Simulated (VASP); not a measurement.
## BiTeBr: the relaxed cell at several levels of theory

Which functional gives which lattice for BiTeBr? The starting structure is a computed structure from the Materials Project. The first relaxation on each setting starts from this cell expanded by 3 % in volume.

Method: Kohn-Sham DFT with plane waves and PAW; PBEsol, LDA, PBE, PBEsol + D3(BJ), r2SCAN, r2SCAN + rVV10, vdW-DF-cx and PBEsol + D4, in VASP 6.6.1.

**1. The structure**

The structure is trigonal, space group P3m1 (No. 156). The conventional cell has a = 4.310 Å, b = 4.310 Å, c = 6.808 Å, α = 90.00°, β = 90.00°, γ = 120.00°. Bi has 3 Te at 3.03 Å and 3 Br at 3.11 Å nearest. Nearest to Te lie 3 Bi at 3.03 Å. Nearest to Br lie 3 Bi at 3.11 Å. Farther neighbours and most contacts between anions are not listed.

**2. Relaxation with PBEsol**

PBEsol restores the gradient expansion of exchange and is tuned for the cells of solids. This run starts from the cell of an earlier relaxation, which isn't shown; the restart sets up the plane waves anew.

Contents of INCAR:

```
SYSTEM = BiTeBr
PREC = Accurate
ENCUT = 450
EDIFF = 1E-06
NELM = 100
ISMEAR = 0
SIGMA = 0.03
LREAL = .FALSE.
ALGO = Normal
GGA = PS
NBANDS = 20
LORBIT = 11
LWAVE = .FALSE.
LCHARG = .FALSE.
KPAR = 16
IBRION = 2
NSW = 50
ISIF = 3
EDIFFG = -0.006
```

Contents of POSCAR:

```
BiTeBr
1.0
    4.2621295952      0.0000000000      0.0000000000
   -2.1310647977      3.6911125037      0.0000000000
    0.0000000000      0.0000000000      6.5297667403
Bi Te Br
1 1 1
Direct
    0.0000000000      0.0000000000      0.0060340190
    0.3333333333      0.6666666667      0.2727204210
    0.6666666667      0.3333333333      0.7212455600
```

Contents of KPOINTS:

```
Automatic mesh
0
Gamma
6 6 4
0 0 0
```

Potentials, in the order of the species: Bi_d, Te and Br (PBE family, release 64).

On the command line:

```bash
> mpirun -np 16 vasp_std
```

Output:

```text
[banner, memory and clock lines left out]
running   16 mpi-ranks, on    1 nodes
 distrk:  each k-point on    1 cores,   16 groups
 distr:  one band on    1 cores,    1 groups

 POSCAR found type information on POSCAR BiTeBr
 POSCAR found :  3 types and       3 ions
|                                                                             |
|           W    W    AA    RRRRR   N    N  II  N    N   GGGG   !!!           |
|           W    W   A  A   R    R  NN   N  II  NN   N  G    G  !!!           |
|           W    W  A    A  R    R  N N  N  II  N N  N  G       !!!           |
|           W WW W  AAAAAA  RRRRR   N  N N  II  N  N N  G  GGG   !            |
|           WW  WW  A    A  R   R   N   NN  II  N   NN  G    G                |
|           W    W  A    A  R    R  N    N  II  N    N   GGGG   !!!           |
|                                                                             |
|     For optimal performance we recommend to set                             |
|       NCORE = 2 up to number-of-cores-per-socket                            |
|     NCORE specifies how many cores store one orbital (NPAR=cpu/NCORE).      |
|     This setting can greatly improve the performance of VASP for DFT.       |
|     The default, NCORE=1 might be grossly inefficient on modern             |
|     multi-core architectures or massively parallel machines. Do your        |
|     Unfortunately you need to use the default for GW and RPA                |
|     calculations (for HF NCORE is supported but not extensively tested      |
|     yet).                                                                   |
|                                                                             |

|                                                                             |
|               ----> ADVICE to this user running VASP <----                  |
|                                                                             |
|     You enforced a specific xc type in the INCAR file but a different       |
|     [... a line on the potential file left out ...]
|     I HOPE YOU KNOW WHAT YOU ARE DOING!                                     |
|                                                                             |

 LDA part: xc-table for (Slater+PW92), standard interpolation
 POSCAR, INCAR and KPOINTS ok, starting setup
 FFT: planning ... GRIDC
 FFT: planning ... GRID_SOFT
 FFT: planning ... GRID
 WAVECAR not read
 entering main loop
       N       E                     dE             d eps       ncg     rms          rms(c)
DAV:   1     0.217698238657E+03    0.21770E+03   -0.11953E+04   968   0.118E+03
DAV:   2     0.780830977631E+01   -0.20989E+03   -0.20308E+03  1128   0.306E+02
DAV:   3    -0.107948618688E+02   -0.18603E+02   -0.18410E+02  1168   0.101E+02
DAV:   4    -0.113337779634E+02   -0.53892E+00   -0.53826E+00  1108   0.205E+01
DAV:   5    -0.113548939660E+02   -0.21116E-01   -0.21115E-01  1416   0.379E+00    0.561E+00
DAV:   6    -0.110888930580E+02    0.26600E+00   -0.81957E-01  1116   0.532E+00    0.381E+00
DAV:   7    -0.110859520579E+02    0.29410E-02   -0.20866E-01  1172   0.213E+00    0.128E+00
DAV:   8    -0.110847479032E+02    0.12042E-02   -0.15942E-02  1100   0.879E-01    0.468E-01
DAV:   9    -0.110850557260E+02   -0.30782E-03   -0.28273E-03  1120   0.365E-01    0.971E-02
DAV:  10    -0.110850509861E+02    0.47399E-05   -0.19063E-04  1312   0.820E-02    0.561E-02
DAV:  11    -0.110850764336E+02   -0.25448E-04   -0.70099E-05  1100   0.424E-02    0.188E-02
DAV:  12    -0.110850760280E+02    0.40563E-06   -0.48003E-06  1124   0.144E-02
   1 F= -.11085076E+02 E0= -.11085076E+02  d E =-.110851E+02
[... from here on, the cycles between the ionic steps are left out ...]
   2 F= -.11085089E+02 E0= -.11085089E+02  d E =-.131257E-04
   3 F= -.11084864E+02 E0= -.11084864E+02  d E =0.211578E-03
   4 F= -.11085075E+02 E0= -.11085075E+02  d E =0.121940E-05
   5 F= -.11085084E+02 E0= -.11085084E+02  d E =-.819785E-05
   6 F= -.11085086E+02 E0= -.11085086E+02  d E =-.103916E-04
   7 F= -.11085087E+02 E0= -.11085087E+02  d E =-.111544E-04
   8 F= -.11085088E+02 E0= -.11085088E+02  d E =-.115769E-04
 curvature:  -0.04 expect dE=-0.119E-05 dE for cont linesearch -0.630E-06
 ZBRENT: accuracy reached
 trial: gam= 0.00000 g(F)=  0.926E-05 g(S)=  0.175E-04 ort =-0.213E-04 (trialstep = 0.101E+01)
 search vector abs. value=  0.267E-04
 bond charge predicted
       N       E                     dE             d eps       ncg     rms          rms(c)
DAV:   1    -0.110852714385E+02   -0.18353E-03   -0.53143E-03  1232   0.872E-01    0.739E-02
DAV:   2    -0.110851177358E+02    0.15370E-03   -0.30676E-04  1284   0.218E-01    0.303E-02
DAV:   3    -0.110850852045E+02    0.32531E-04   -0.12959E-04  1264   0.128E-01    0.847E-03
DAV:   4    -0.110850858160E+02   -0.61146E-06   -0.39749E-06   968   0.139E-02
   9 F= -.11085086E+02 E0= -.11085086E+02  d E =0.178890E-05
 trial-energy change:    0.000002  1 .order   -0.000014   -0.000027   -0.000001
 step:   1.0559(harm=  1.0559)  dis= 0.00046  next Energy=   -11.085102 (dE=-0.141E-04)
 reached required accuracy - stopping structural energy minimisation
```

The job ended after 31 s (16 MPI ranks of AMD EPYC 7R43, shared host; peak memory 4 GiB).

The logs omit lines about the potential files and the build; timing stands in the text.

From OUTCAR (step 2):

```text
ion  position               nearest neighbor table
   1  0.000  0.000  0.006-   2 3.01   2 3.01   2 3.01   3 3.08   3 3.08   3 3.08
   2  0.333  0.667  0.273-   1 3.01   1 3.01   1 3.01
   3  0.667  0.333  0.721-   1 3.08   1 3.08   1 3.08

  LATTYP: Found a hexagonal cell.
 ALAT       =     4.2621295952
 C/A-ratio  =     1.5320432179

 Subroutine GETGRP returns: Found  6 space group operations
 (whereof  6 operations were pure point group operations)

The static configuration has the point symmetry C_3v.

 Found     24 irreducible k-points:

   k-points           NKPTS =     24   k-points in BZ     NKDIM =     24   number of bands    NBANDS=     20

   dimension x,y,z NGX =    30 NGY =   30 NGZ =   48
   dimension x,y,z NGXF=    60 NGYF=   60 NGZF=   96

   ENCUT  =  450.0 eV  33.07 Ry    5.75 a.u.   7.37  7.37 11.29*2*pi/ulx,y,z

   NELECT =      28.0000    total number of electrons

 k-points in reciprocal lattice and weights: Automatic mesh
   0.00000000  0.00000000  0.00000000       0.007
   0.16666667  0.00000000  0.00000000       0.042
   0.33333333 -0.00000000  0.00000000       0.042
   0.50000000 -0.00000000  0.00000000       0.021
   0.16666667  0.16666667  0.00000000       0.042
   0.33333333  0.16666667  0.00000000       0.083
   0.33333333  0.33333333  0.00000000       0.014
   0.00000000  0.00000000  0.25000000       0.014
   0.16666667  0.00000000  0.25000000       0.042
[...]
0.33333333  0.16666667  0.50000000       0.083
   0.33333333  0.33333333  0.50000000       0.014

 average (electrostatic) potential at core
       1-106.8067       2 -89.8023       3 -61.4185

 E-fermi :   3.8368

 k-point     1 :       0.0000    0.0000    0.0000
  band No.  band energies     occupation
    ...
     10       1.7246      2.00000
     11       1.7246      2.00000
     12       2.8141      2.00000
     13       3.0160      2.00000
     14       3.0160      2.00000
     15       5.2853      0.00000
     16       6.0723      0.00000
     17       6.0723      0.00000
     18      10.0277      0.00000
     19      10.7126      0.00000
    ...

 k-point     2 :       0.1667    0.0000    0.0000
  band No.  band energies     occupation
    ...
     10       1.2602      2.00000
     11       1.4223      2.00000
     12       2.8136      2.00000
     13       2.9366      2.00000
     14       3.3264      2.00000
     15       5.4404      0.00000
     16       6.2614      0.00000
     17       6.3151      0.00000
     18       9.5457      0.00000
     19      10.5359      0.00000
    ...

 k-point     3 :       0.3333   -0.0000    0.0000
  band No.  band energies     occupation
    ...
     10       0.4627      2.00000
     11       0.9404      2.00000
     12       2.0327      2.00000
     13       2.7711      2.00000
     14       3.1896      2.00000
     15       5.4836      0.00000
     16       6.5314      0.00000
     17       7.2367      0.00000
     18       8.5560      0.00000
     19      11.1295      0.00000
    ...

  Total        0.0011191      0.0011191     -0.0055198     -0.0000000      0.0000000      0.0000000
  in kB        0.0174484      0.0174484     -0.0860609     -0.0000000      0.0000000      0.0000000
  external PRESSURE =      -0.0170547 kB  Pullay stress =       0.0000000 kB

  energy-cutoff  :      450.00
  volume of cell :      102.76
      direct lattice vectors                 reciprocal lattice vectors
     4.262892178 -0.000000000  0.000000000     0.234582522  0.135436282 -0.000000000
    -2.131446089  3.691772919 -0.000000000     0.000000000  0.270872565 -0.000000000
     0.000000000  0.000000000  6.529588447    -0.000000000  0.000000000  0.153149009

 POSITION                                       TOTAL-FORCE (eV/Angst)
 -----------------------------------------------------------------------------------
      0.00000      0.00000      0.03924        -0.000000     -0.000000     -0.004478
     -0.00000      2.46118      1.78029         0.000000     -0.000000      0.001970
      2.13145      1.23059      4.71006         0.000000      0.000000      0.002508
 -----------------------------------------------------------------------------------
    total drift:                               -0.000000     -0.000000     -0.001856

  FREE ENERGIE OF THE ION-ELECTRON SYSTEM (eV)
  ---------------------------------------------------
  free  energy   TOTEN  =       -11.0850858160 eV

  energy  without entropy=      -11.0850858160  energy(sigma->0) =      -11.08508582

 reached required accuracy - stopping structural energy minimisation

 total charge
# of ion       s       p       d       tot
------------------------------------------
    1        1.612   1.082   9.954  12.648
    2        1.403   1.922   0.023   3.348
    3        1.614   3.184   0.013   4.811
--------------------------------------------------
tot          4.629   6.188   9.990  20.807

[... 3 further parts left out ...]
```

CONTCAR:

```
BiTeBr
   1.00000000000000
     4.2628921776016373   -0.0000000000000206    0.0000000000000000
    -2.1314460889008542    3.6917729194323257   -0.0000000000000000
     0.0000000000000000    0.0000000000000000    6.5295884473104451
  Bi              Te              Br
     1     1     1
Direct
     0.0000000000000000    0.0000000000000000    0.0060095133569525
     0.3333333332999970    0.6666666667000030    0.2726496752099021
     0.6666666667000030    0.3333333332999970    0.7213408114331454
```

Logs of long relaxations may skip ionic steps without a mark.

The PAW data sets were made with PBE, which is usual practice but a small mismatch for other functionals. The run keeps the 6 symmetry operations of its start, so it cannot find a distortion of lower symmetry.

With PBEsol the relaxed cell holds 34.253 Å³ an atom, -6.16 % against the starting cell, with a = 4.263 Å and c = 6.530 Å. Pressures at 0.985 and 1.015 times this volume, from two more relaxations that aren't shown, give a bulk modulus of 17.5 GPa.

**3. Relaxation with LDA**

LDA, the lowest rung, knows the local density alone. This run starts from the cell of an earlier relaxation, which isn't shown; the restart sets up the plane waves anew.

INCAR: that of step 2 with these lines changed.

```diff
@@ -9,3 +9,3 @@
 ALGO = Normal
-GGA = PS
+GGA = CA
 NBANDS = 20
```

Contents of POSCAR:

```
BiTeBr
1.0
    4.2342657964      0.0000000000      0.0000000000
   -2.1171328982      3.6669817461      0.0000000000
    0.0000000000      0.0000000000      6.3010912419
Bi Te Br
1 1 1
Direct
    0.0000000000      0.0000000000      0.0065186938
    0.3333333333      0.6666666667      0.2816011443
    0.6666666667      0.3333333333      0.7118801619
```

KPOINTS is that of step 2.

PAW data sets: Bi_d, Te and Br (LDA family, release 64).

On the command line:

```bash
> mpirun -np 16 vasp_std
```

Output:

```text
[banner, memory and clock lines left out]
running   16 mpi-ranks, on    1 nodes
[...]
[... a notice as in an earlier step ...]

 LDA part: xc-table for (Slater(with rela. corr.)+CA(PZ))
 , standard interpolation
 POSCAR, INCAR and KPOINTS ok, starting setup
[...]
entering main loop
       N       E                     dE             d eps       ncg     rms          rms(c)
DAV:   1     0.219312761008E+03    0.21931E+03   -0.11988E+04   960   0.119E+03
DAV:   2     0.886083276485E+01   -0.21045E+03   -0.20254E+03  1128   0.309E+02
DAV:   3    -0.114658039589E+02   -0.20327E+02   -0.20034E+02  1156   0.105E+02
DAV:   4    -0.121060533771E+02   -0.64025E+00   -0.63928E+00  1144   0.217E+01
[...]
DAV:  10    -0.118571793742E+02    0.25623E-04   -0.18058E-04  1284   0.798E-02    0.605E-02
DAV:  11    -0.118571876579E+02   -0.82837E-05   -0.49300E-05  1128   0.346E-02    0.195E-02
DAV:  12    -0.118571867707E+02    0.88722E-06   -0.38603E-06  1072   0.123E-02
   1 F= -.11857187E+02 E0= -.11857187E+02  d E =-.118572E+02
[...]
N       E                     dE             d eps       ncg     rms          rms(c)
DAV:   1    -0.118571915687E+02   -0.39107E-05   -0.70486E-04  1136   0.162E-01    0.113E-02
DAV:   2    -0.118571908943E+02    0.67441E-06   -0.26764E-05  1248   0.404E-02    0.672E-03
DAV:   3    -0.118571898618E+02    0.10324E-05   -0.16571E-06   760   0.148E-02    0.277E-03
DAV:   4    -0.118571897105E+02    0.15132E-06   -0.86238E-07   628   0.869E-03
   2 F= -.11857190E+02 E0= -.11857190E+02  d E =-.293979E-05
 trial-energy change:   -0.000003  1 .order   -0.000003   -0.000005   -0.000002
 step:   1.7027(harm=  1.7027)  dis= 0.00044  next Energy=   -11.857191 (dE=-0.405E-05)
 reached required accuracy - stopping structural energy minimisation
```

Run time: 7.8 s. Hardware: 16 MPI ranks; peak memory 3 GiB; 1.8 min of CPU time.

From OUTCAR (step 3):

```text
  Total        0.0017510      0.0017510      0.0154372      0.0000000      0.0000000      0.0000000
  in kB        0.0286757      0.0286757      0.2528148      0.0000000      0.0000000      0.0000000
  external PRESSURE =       0.1033887 kB  Pullay stress =       0.0000000 kB

 POSITION                                       TOTAL-FORCE (eV/Angst)
 -----------------------------------------------------------------------------------
     -2.11696      3.66668      0.04134         0.000000     -0.000000      0.000315
     -0.00000      2.44445      1.77428         0.000000      0.000000     -0.001740
      2.11696      1.22223      4.48612        -0.000000      0.000000      0.001425
 -----------------------------------------------------------------------------------
    total drift:                                0.000000      0.000000      0.000009

  FREE ENERGIE OF THE ION-ELECTRON SYSTEM (eV)
  ---------------------------------------------------
  free  energy   TOTEN  =       -11.8571897105 eV

  energy  without entropy=      -11.8571897105  energy(sigma->0) =      -11.85718971

[... 2 parts as in an earlier step ...]

[... 2 further parts left out ...]
[key lines of the parts left out:]
E-fermi :   4.5206
```

With LDA the relaxed cell holds 32.610 Å³ an atom, -10.66 % against the starting cell, with a = 4.234 Å and c = 6.302 Å. That is -4.80 % from PBEsol. Pressures at 0.985 and 1.015 times this volume, from two more relaxations that aren't shown, give a bulk modulus of 27.2 GPa.

**4. Relaxation with PBE**

PBE, the usual starting point, adds the gradient of the density. This run starts from the cell of an earlier relaxation, which isn't shown; the restart sets up the plane waves anew.

INCAR: that of step 3 with these lines changed.

```diff
@@ -9,3 +9,3 @@
 ALGO = Normal
-GGA = CA
+GGA = PE
 NBANDS = 20
```

Contents of POSCAR:

```
BiTeBr
1.0
    4.3493682025      0.0000000000      0.0000000000
   -2.1746841013      3.7666633538      0.0000000000
    0.0000000000      0.0000000000      7.1079991901
Bi Te Br
1 1 1
Direct
    0.0000000000      0.0000000000      0.0052499384
    0.3333333333      0.6666666667      0.2501971008
    0.6666666667      0.3333333333      0.7445529608
```

KPOINTS is that of step 3.

Potentials, in the order of the species: Bi_d, Te and Br (PBE family, release 64).

On the command line:

```bash
> mpirun -np 16 vasp_std
```

Output:

```text
[banner, memory and clock lines left out]
running   16 mpi-ranks, on    1 nodes
[...]
[... a notice as in an earlier step ...]

 LDA part: xc-table for (Slater+PW92), standard interpolation
 POSCAR, INCAR and KPOINTS ok, starting setup
[...]
entering main loop
       N       E                     dE             d eps       ncg     rms          rms(c)
DAV:   1     0.214200514339E+03    0.21420E+03   -0.11618E+04   960   0.113E+03
DAV:   2     0.842763510542E+01   -0.20577E+03   -0.19925E+03  1120   0.297E+02
DAV:   3    -0.100099196244E+02   -0.18438E+02   -0.18275E+02  1184   0.101E+02
DAV:   4    -0.105141106283E+02   -0.50419E+00   -0.50367E+00  1116   0.202E+01
[...]
DAV:  11    -0.101900513232E+02   -0.80673E-04   -0.11996E-04  1060   0.595E-02    0.180E-02
DAV:  12    -0.101900538912E+02   -0.25680E-05   -0.60984E-06  1400   0.167E-02    0.106E-02
DAV:  13    -0.101900544262E+02   -0.53499E-06   -0.26665E-06   876   0.123E-02
   1 F= -.10190054E+02 E0= -.10190054E+02  d E =-.101901E+02
[... from here on, the cycles between the ionic steps are left out ...]
   2 F= -.10190063E+02 E0= -.10190063E+02  d E =-.879768E-05
   3 F= -.10190074E+02 E0= -.10190074E+02  d E =-.191595E-04
   4 F= -.10190079E+02 E0= -.10190079E+02  d E =-.545004E-05
   5 F= -.10190088E+02 E0= -.10190088E+02  d E =-.145816E-04
   6 F= -.10190089E+02 E0= -.10190089E+02  d E =-.153319E-04
   7 F= -.10190095E+02 E0= -.10190095E+02  d E =-.637832E-05
   8 F= -.10190111E+02 E0= -.10190111E+02  d E =-.219077E-04
   9 F= -.10190132E+02 E0= -.10190132E+02  d E =-.434012E-04
  10 F= -.10190120E+02 E0= -.10190120E+02  d E =-.312097E-04
  11 F= -.10190134E+02 E0= -.10190134E+02  d E =-.450733E-04
  12 F= -.10190135E+02 E0= -.10190135E+02  d E =-.464229E-04
  13 F= -.10190134E+02 E0= -.10190134E+02  d E =-.452690E-04
  14 F= -.10190134E+02 E0= -.10190134E+02  d E =-.446398E-04
  15 F= -.10190151E+02 E0= -.10190151E+02  d E =-.173988E-04
  16 F= -.10190181E+02 E0= -.10190181E+02  d E =-.473670E-04
[...]
reached required accuracy - stopping structural energy minimisation
```

Elapsed: 56 s, on 16 MPI ranks; peak memory 4.5 GiB.

From OUTCAR (step 4):

```text
  Total        0.0097970      0.0097970      0.0104925     -0.0000000      0.0000000     -0.0000000
  in kB        0.1340512      0.1340512      0.1435670     -0.0000000      0.0000000     -0.0000000
  external PRESSURE =       0.1372231 kB  Pullay stress =       0.0000000 kB

 POSITION                                       TOTAL-FORCE (eV/Angst)
 -----------------------------------------------------------------------------------
     -0.00000     -0.00000      0.03729         0.000000      0.000000     -0.000637
     -0.00000      2.50998      1.77925         0.000000      0.000000     -0.000248
      2.17371      1.25499      5.33733        -0.000000     -0.000000      0.000885
 -----------------------------------------------------------------------------------
    total drift:                                0.000000     -0.000000     -0.000325

  FREE ENERGIE OF THE ION-ELECTRON SYSTEM (eV)
  ---------------------------------------------------
  free  energy   TOTEN  =       -10.1901809245 eV

  energy  without entropy=      -10.1901809245  energy(sigma->0) =      -10.19018092

[... 2 parts as in an earlier step ...]

[... 2 further parts left out ...]
[key lines of the parts left out:]
E-fermi :   2.4700
```

With PBE the relaxed cell holds 39.031 Å³ an atom, +6.93 % against the starting cell, with a = 4.347 Å and c = 7.154 Å. That is +13.95 % from PBEsol. Pressures at 0.985 and 1.015 times this volume, from two more relaxations that aren't shown, give a bulk modulus of 4.9 GPa.

[end of part 1 of 2]

[Lines on the potential files, build, host, timing and source positions are cut from VASP's logs without a mark.]

[Logs are printed without paths, hosts, clocks, repeated set-up lines and the standing remarks that a program may print on its own settings, such as how far it seeks lower states.]

[Hosts, paths, dates, database ids (printed as entryN), source tags and the programs' standing remarks are cut or masked in the printed files.]
